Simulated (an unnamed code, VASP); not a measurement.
**One calculation of MnAu2, two programs**

```
Au Mn
1.0
    -1.68150    1.68150    4.29600
     1.68150   -1.68150    4.29600
     1.68150    1.68150   -4.29600
Au Mn
2 1
Direct
  0.65000 0.65000 0.00000
  0.35000 0.35000 0.00000
  0.00000 0.00000 0.00000
```

Change from the starting cell: strain = 0.0.

Alike in both runs: task single point; functional PBE; k mesh 8 × 8 × 8; occupations fermi-dirac, width 0.05 eV; collinear spin, ferromagnetic start.

|  | VASP | unnamed code |
| --- | --- | --- |
| version | VASP 6.6.1 | unnamed code |
| potentials or method | VASP PAW PBE potentials, release 64 (Au, Mn_pv) | unnamed-code PAW |
| plane-wave cutoff (eV) | 520 | 420 |
| valence electrons in the cell | 35 | 53 |

The unnamed code gave:

| Quantity | Value |
| --- | --- |
| gap on the k mesh at the Fermi level (eV) | none |
| pressure (GPa) | 9.0 |
| largest component of the traceless stress (GPa) | 6.69 |
| rms of the force components (eV/Å) | 1.001 |
| net moment per atom (μB) | 1.33 |
| size of the moment on the site where the two differ most (μB) | 0.08 |

**Question.** Estimate VASP's values.

**Answer.** gap on the k mesh at the Fermi level (eV): none; pressure (GPa): 8.8; largest component of the traceless stress (GPa): 6.58; rms of the force components (eV/Å): 0.995; net moment per atom (μB): 1.33; size of the moment on the site where the two differ most (μB): 0.05.

Site moments also hang on the region over which each program counts them. Atom by atom the forces differ by 0.006 eV/Å (rms over components). A gap of «none» marks a metal or a gap that the smearing closes. With one functional, cell and mesh, what is left measures potentials, basis and numerics. The two sets of potentials don't hold the same shells in valence.

Caveats: forces of over 1 eV/Å show positions far from the minimum, so gaps and moduli don't describe the material at rest. Spin-orbit coupling is left out, which matters for the levels of Au.

Run times:

|  | VASP | unnamed code |
| --- | --- | --- |
| wall time | not given | 8.7 s |
| run on | 1 core | 2 threads |
| processor | Intel Xeon Platinum 8375C (Ice Lake) | Arm Neoverse V2 |
| launch command | `mpirun -np 1 vasp_std > vasp.out` | `dft run input.yaml --threads 2 --pin off --max-ram 5632MiB --backend cpu --events-out ev --progress --plain --runs-dir out` |

Each run was timed once on a shared host, so it is rough. A time includes anything else that the run computed. The unnamed code was a development build.
